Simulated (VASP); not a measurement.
# Si (P6_3/mmc) in VASP: notebook

One crystal, Si, is run at these levels: PBE+D3(BJ); tasks: single point, relaxation of cell and atoms.

All numbers are computed with VASP 6.6.1; they aren't measurements. Logs are shortened: lines on timing, memory, paths and dates and some standing lists are left out, and cuts for length are marked.

**1. The structure**

The structure is hexagonal, space group P6_3/mmc (No. 194). Conventional cell: a = 3.816 Å, b = 3.816 Å, c = 6.313 Å, α = 90.00°, β = 90.00°, γ = 120.00°. Around Si (site symmetry 3m) lie 4 Si at 2.34 to 2.36 Å.

This isn't the form of Si at room conditions, which is diamond.

**2. Single point, PBE+D3(BJ)**

File INCAR:

```
SYSTEM = Si
PREC = Accurate ; ENCUT = 520
EDIFF = 1E-6 ; ISMEAR = 0
SIGMA = 0.02 ; LREAL = .False.
LASPH = .True. ; NELM = 100
ALGO = Normal ; ISIF = 2
LWAVE = .False. ; LCHARG = .False.
GGA = PE ; IVDW = 12
NBANDS = 16
```

File KPOINTS:

```
regular mesh
0
Gamma
  12 12 6
  0 0 0
```

File POSCAR:

```
Si
1.0
    3.8157951814      0.0000000000      0.0000000000
   -1.9078975907      3.3045755627      0.0000000000
    0.0000000000      0.0000000000      6.3133885598
Si
4
Direct
    0.3333333333      0.6666666667      0.0630962130
    0.6666666667      0.3333333333      0.5630962130
    0.3333333333      0.6666666667      0.4369037870
    0.6666666667      0.3333333333      0.9369037870
```

Potentials or basis: VASP PAW PBE potentials, release 64 (Si).

Run with:

```bash
$ cat potpaw_PBE.64/Si/POTCAR > POTCAR
$ mpirun -np 1 vasp_std > vasp.out
```

OUTCAR:

```text
SYSTEM = Si
   PREC = Accurate
   ENCUT = 520
   EDIFF = 1E-6
   ISMEAR = 0
   LREAL = .False.
   LASPH = .True.
   NELM = 100
   ISIF = 2
   GGA = PE
   IVDW = 12
 IVDW          = 12

 ion  position               nearest neighbor table
   1  0.333  0.667  0.063-   4 2.34   4 2.34   4 2.34   3 2.36
   2  0.667  0.333  0.563-   3 2.34   3 2.34   3 2.34   4 2.36
   3  0.333  0.667  0.437-   2 2.34   2 2.34   2 2.34   1 2.36
   4  0.667  0.333  0.937-   1 2.34   1 2.34   1 2.34   2 2.36

  LATTYP: Found a hexagonal cell.
 ALAT       =     3.8157951814
 C/A-ratio  =     1.6545407339

  Lattice vectors:

 A1 = (   3.8157951814,   0.0000000000,   0.0000000000)
 A2 = (  -1.9078975907,   3.3045755627,   0.0000000000)
 A3 = (   0.0000000000,   0.0000000000,   6.3133885598)

Analysis of symmetry for initial positions (statically):
=====================================================================
 Subroutine PRICEL returns:
 Original cell was already a primitive cell.

 Routine SETGRP: Setting up the symmetry group for a
 hexagonal supercell.

 Subroutine GETGRP returns: Found 24 space group operations
 (whereof 12 operations were pure point group operations)
 out of a pool of 24 trial point group operations.

The static configuration has the point symmetry D_3d.
 The point group associated with its full space group is D_6h.

Analysis of symmetry for dynamics (positions and initial velocities):
=====================================================================
 Subroutine PRICEL returns:
 Original cell was already a primitive cell.

 Routine SETGRP: Setting up the symmetry group for a
 hexagonal supercell.

 Subroutine GETGRP returns: Found 24 space group operations
 (whereof 12 operations were pure point group operations)
 out of a pool of 24 trial point group operations.

The dynamic configuration has the point symmetry D_3d.
 The point group associated with its full space group is D_6h.

 Subroutine INISYM returns: Found 24 space group operations
 (whereof 12 operations are pure point group operations),
 and found     1 'primitive' translations

----------------------------------------------------------------------------------------

                                     Primitive cell

  volume of cell :      79.6092

  direct lattice vectors                    reciprocal lattice vectors
     3.815795181  0.000000000  0.000000000     0.262068574  0.151305361  0.000000000
    -1.907897591  3.304575563  0.000000000     0.000000000  0.302610723  0.000000000
     0.000000000  0.000000000  6.313388560     0.000000000  0.000000000  0.158393546

  length of vectors
     3.815795181  3.815795181  6.313388560     0.302610723  0.302610723  0.158393546

  position of ions in fractional coordinates (direct lattice)
     0.333333333  0.666666667  0.063096213
     0.666666667  0.333333333  0.563096213
     0.333333333  0.666666667  0.436903787
     0.666666667  0.333333333  0.936903787

  ion indices of the primitive-cell ions
   primitive index   ion index
                 1           1
                 2           2
                 3           3
                 4           4

----------------------------------------------------------------------------------------

 KPOINTS: regular mesh

Automatic generation of k-mesh.
 Grid dimensions read from file:
 generate k-points for:   12   12    6

 Generating k-lattice:

  Cartesian coordinates                     Fractional coordinates (reciprocal lattice)
     0.021839048  0.012608780  0.000000000     0.083333333  0.000000000  0.000000000
     0.000000000  0.025217560  0.000000000     0.000000000  0.083333333  0.000000000
     0.000000000  0.000000000  0.026398924     0.000000000  0.000000000  0.166666667

  Length of vectors
     0.025217560  0.025217560  0.026398924

  Shift w.r.t. Gamma in fractional coordinates (k-lattice)
     0.000000000  0.000000000  0.000000000

 Subroutine IBZKPT returns following result:
 ===========================================

 Found     76 irreducible k-points:

 Following reciprocal coordinates:
            Coordinates               Weight
  0.000000  0.000000  0.000000      1.000000
  0.083333  0.000000  0.000000      6.000000
  0.166667 -0.000000  0.000000      6.000000
  0.250000 -0.000000  0.000000      6.000000
  0.333333  0.000000  0.000000      6.000000
  0.416667  0.000000  0.000000      6.000000
[... 16 lines left out ...]
  0.250000 -0.000000  0.166667     12.000000
  0.333333  0.000000  0.166667     12.000000
 [... further k-points ...]
   k-points           NKPTS =     76   k-points in BZ     NKDIM =     76   number of bands    NBANDS=     16
   number of dos      NEDOS =    301   number of ions     NIONS =      4
   total plane-waves  NPLWV =  37632
   dimension x,y,z NGX =    28 NGY =   28 NGZ =   48
   dimension x,y,z NGXF=    56 NGYF=   56 NGZF=   96
   ions per type =               4
   NGX,Y,Z   is equivalent  to a cutoff of  12.20, 12.20, 12.64 a.u.
   NGXF,Y,Z  is equivalent  to a cutoff of  24.40, 24.40, 25.28 a.u.
 SYSTEM =  Si
   PREC   = accura    normal or accurate (medium, high low for compatibility)
   ISTART =      0    job   : 0-new  1-cont  2-samecut
   ICHARG =      2    charge: 1-file 2-atom 10-const
   ISPIN  =      1    spin polarized calculation?
   LNONCOLLINEAR =      F non collinear calculations
   LSORBIT =      F    spin-orbit coupling
   LASPH  =      T    aspherical Exc in radial PAW
   ENCUT  =  520.0 eV  38.22 Ry    6.18 a.u.   7.09  7.09 11.74*2*pi/ulx,y,z
   NELM   =    100;   NELMIN=  2; NELMDL= -5     # of ELM steps
   EDIFF  = 0.1E-05   stopping-criterion for ELM
   LREAL  =      F    real-space projection
   EDIFFG = 0.1E-04   stopping-criterion for IOM
   NSW    =      0    number of steps for IOM
   IBRION =     -1    ionic relax: 0-MD 1-quasi-New 2-CG
   NFREE  =      0    steps in history (QN), initial steepest desc. (CG)
   ISIF   =      2    stress and relaxation
   ISYM   =      2    0-nonsym 1-usesym 2-fastsym
   POTIM  = 0.5000    time-step for ionic-motion
   TEBEG  =    0.0;   TEEND  =   0.0 temperature during run
   PSTRESS=    0.0 pullay stress
   NELECT =      16.0000    total number of electrons
   NUPDOWN=      -1.0000    fix difference up-down
   EMIN   =  10.00;   EMAX   =-10.00  energy-range for DOS
   EFERMI =   0.00;   METHOD = LEGACY
   ISMEAR =     0;   SIGMA  =   0.02  broadening in eV -4-tet -1-fermi 0-gaus
   EFERMI_NEDOS =   21; number of points for ismear=-14 and -15
   IALGO  =     38    algorithm
   IMIX   =      4    mixing-type and parameters
     AMIX     =   0.40;   BMIX     =  1.00
     AMIX_MAG =   1.60;   BMIX_MAG =  1.00
  volume/ion in A,a.u.               =      19.90       134.31
  Fermi-wavevector in a.u.,A,eV,Ry     =   0.958945  1.812143 12.511587  0.919576
  Thomas-Fermi vector in A             =   2.088097
   LORBIT       =      0    0 simple, 1 ext, 2 COOP (PROOUT), +10 PAW based schemes
   GGA     = PE    functional components
   LHFCALC =     F    Hartree Fock is set to
   AEXX    =    0.0000 exact exchange contribution
   IVDW    =    12    specifies the selected vdW correction
   LEPSILON=     F    determine dielectric tensor
   LRPA    =     F    only Hartree local field effects (RPA)
 non-spin polarized calculation
 Gauss-broadening in eV      SIGMA  =   0.02
  energy-cutoff  :      520.00
  volume of cell :       79.61
 maximum number of plane-waves:      2172
   NGX = 15   NGY = 15   NGZ = 23

 number of electron      15.9999999 magnetization

 Free energy of the ion-electron system (eV)
  ---------------------------------------------------
  ext. energy  EPLUGINS =         0.00000000
  ---------------------------------------------------
  free energy    TOTEN  =       -21.63958979 eV

  energy without entropy =      -21.63958979  energy(sigma->0) =      -21.63958979

 E-fermi :   6.2711     XC(G=0):  -9.4281

 val. band max:        6.1493719314   @ k =   0.0000   0.0000   0.0000
 cond. band min:       6.5463233140   @ k =   0.5000  -0.0000   0.0000
 fundamental gap:      0.3969513826
 Fermi energy:         6.2711127180

 k-point     1 :       0.0000    0.0000    0.0000
  band No.  band energies     occupation
      1      -6.1270      2.00000
      2      -3.8200      2.00000
      3      -1.1287      2.00000
      4       4.6185      2.00000
      5       4.6185      2.00000
      6       5.7795      2.00000
[... 8 lines left out ...]
     15      10.3284      0.00000
     16      12.0639      0.00000

 k-point     2 :       0.0833    0.0000    0.0000
  band No.  band energies     occupation
      1      -6.0453      2.00000
      2      -3.7367      2.00000
      3      -1.0838      2.00000
      4       3.9268      2.00000
      5       4.4464      2.00000
      6       5.5304      2.00000
[... 8 lines left out ...]
     15      10.6431      0.00000
     16      11.5512      0.00000

 k-point     3 :       0.1667   -0.0000    0.0000
  band No.  band energies     occupation
      1      -5.8022      2.00000
      2      -3.4882      2.00000
      3      -0.9761      2.00000
      4       2.7301      2.00000
      5       4.0652      2.00000
      6       4.3011      2.00000
[... 8 lines left out ...]
     15      11.4717      0.00000
     16      11.8012      0.00000

 k-point     4 :       0.2500   -0.0000    0.0000
  band No.  band energies     occupation
      1      -5.4055      2.00000
      2      -3.0810      2.00000
      3      -0.9300      2.00000
      4       1.6818      2.00000
      5       2.9822      2.00000
      6       3.6641      2.00000
[... 8 lines left out ...]
     15      12.1952      0.00000
     16      12.6329      0.00000

 k-point     5 :       0.3333    0.0000    0.0000
  band No.  band energies     occupation
      1      -4.8751      2.00000
      2      -2.5323      2.00000
      3      -1.2417      2.00000
      4       1.1884      2.00000
      5       1.7377      2.00000
      6       3.3406      2.00000
[... 8 lines left out ...]
     15      13.1736      0.00000
     16      13.2653      0.00000

 k-point     6 :       0.4167    0.0000    0.0000
  band No.  band energies     occupation
      1      -4.2768      2.00000
      2      -1.9144      2.00000
      3      -1.9025      2.00000
      4       0.6775      2.00000
      5       1.2804      2.00000
      6       3.1356      2.00000
[... 8 lines left out ...]
     15      12.7024      0.00000
     16      14.1168      0.00000
[... 267 lines left out ...]
 k-point    21 :       0.0833    0.0000    0.1667
  band No.  band energies     occupation
      1      -5.9548      2.00000
      2      -4.0658      2.00000
      3      -0.5880      2.00000
      4       4.0055      2.00000
      5       4.5175      2.00000
      6       4.7545      2.00000
[... 8 lines left out ...]
     15      10.5918      0.00000
     16      11.9346      0.00000

 k-point    22 :       0.1667   -0.0000    0.1667
  band No.  band energies     occupation
      1      -5.7121      2.00000
      2      -3.8226      2.00000
      3      -0.4902      2.00000
      4       2.8268      2.00000
      5       3.8809      2.00000
      6       4.1379      2.00000
[... 8 lines left out ...]
     15      11.2944      0.00000
     16      11.8749      0.00000

 k-point    23 :       0.2500   -0.0000    0.1667
  band No.  band energies     occupation
      1      -5.3159      2.00000
      2      -3.4274      2.00000
      3      -0.4896      2.00000
      4       1.8338      2.00000
      5       2.6458      2.00000
      6       3.7379      2.00000
[... 8 lines left out ...]
     15      12.2555      0.00000
     16      12.4900      0.00000

 k-point    24 :       0.3333    0.0000    0.1667
  band No.  band energies     occupation
      1      -4.7869      2.00000
      2      -2.9100      2.00000
      3      -0.9025      2.00000
      4       1.3988      2.00000
      5       1.5047      2.00000
      6       3.4151      2.00000
[... 8 lines left out ...]
     15      13.3077      0.00000
     16      13.3720      0.00000

 [... further k-points ...]

------------------------ aborting loop because EDIFF is reached ----------------------------------------

 Edisp (eV)   -1.26144

 E8    (eV) :    -0.5225

  FORCE on cell =-STRESS in cart. coord.  units (eV):
  Direction    XX          YY          ZZ          XY          YZ          ZX
  --------------------------------------------------------------------------------------
  -------------------------------------------------------------------------------------
  Total      -0.03652    -0.03652    -0.04988     0.00000    -0.00000     0.00000
  in kB      -0.73505    -0.73505    -1.00381     0.00000    -0.00000     0.00000
  external pressure =       -0.82 kB  Pullay stress =        0.00 kB

 VOLUME and BASIS-vectors are now :
 -----------------------------------------------------------------------------
  energy-cutoff  :      520.00
  volume of cell :       79.61
      direct lattice vectors                 reciprocal lattice vectors
     3.815795181  0.000000000  0.000000000     0.262068574  0.151305361  0.000000000
    -1.907897591  3.304575563  0.000000000     0.000000000  0.302610723  0.000000000
     0.000000000  0.000000000  6.313388560     0.000000000  0.000000000  0.158393546

 POSITION                                       TOTAL-FORCE (eV/Angst)
 -----------------------------------------------------------------------------------
     -0.00000      2.20305      0.39835         0.000000      0.000000     -0.000804
      1.90790      1.10153      3.55505        -0.000000      0.000000     -0.000804
     -0.00000      2.20305      2.75834         0.000000     -0.000000      0.000804
      1.90790      1.10153      5.91504        -0.000000      0.000000      0.000804
 -----------------------------------------------------------------------------------
    total drift:                               -0.000000      0.000000     -0.000000

  FREE ENERGIE OF THE ION-ELECTRON SYSTEM (eV)
  ---------------------------------------------------
  free  energy   TOTEN  =       -22.9010328707 eV

  energy  without entropy=      -22.9010328707  energy(sigma->0) =      -22.90103287
```

Wall time 62 s (1 thread of Intel Xeon Platinum 8488C (Sapphire Rapids), shared host); peak memory 0.23 GiB.

What came out:

```
Free energy                : -22.9010 eV
Pressure                   : -0.1 GPa
Band gap on the k mesh     : 0.40 eV, indirect (least direct gap 1.07 eV)
Dispersion energy per atom : -0.315 eV
```

A k mesh can miss the band edges. Expect the measured gap to be larger: semilocal functionals such as PBE lack the derivative discontinuity.

[end of part 1 of 2]
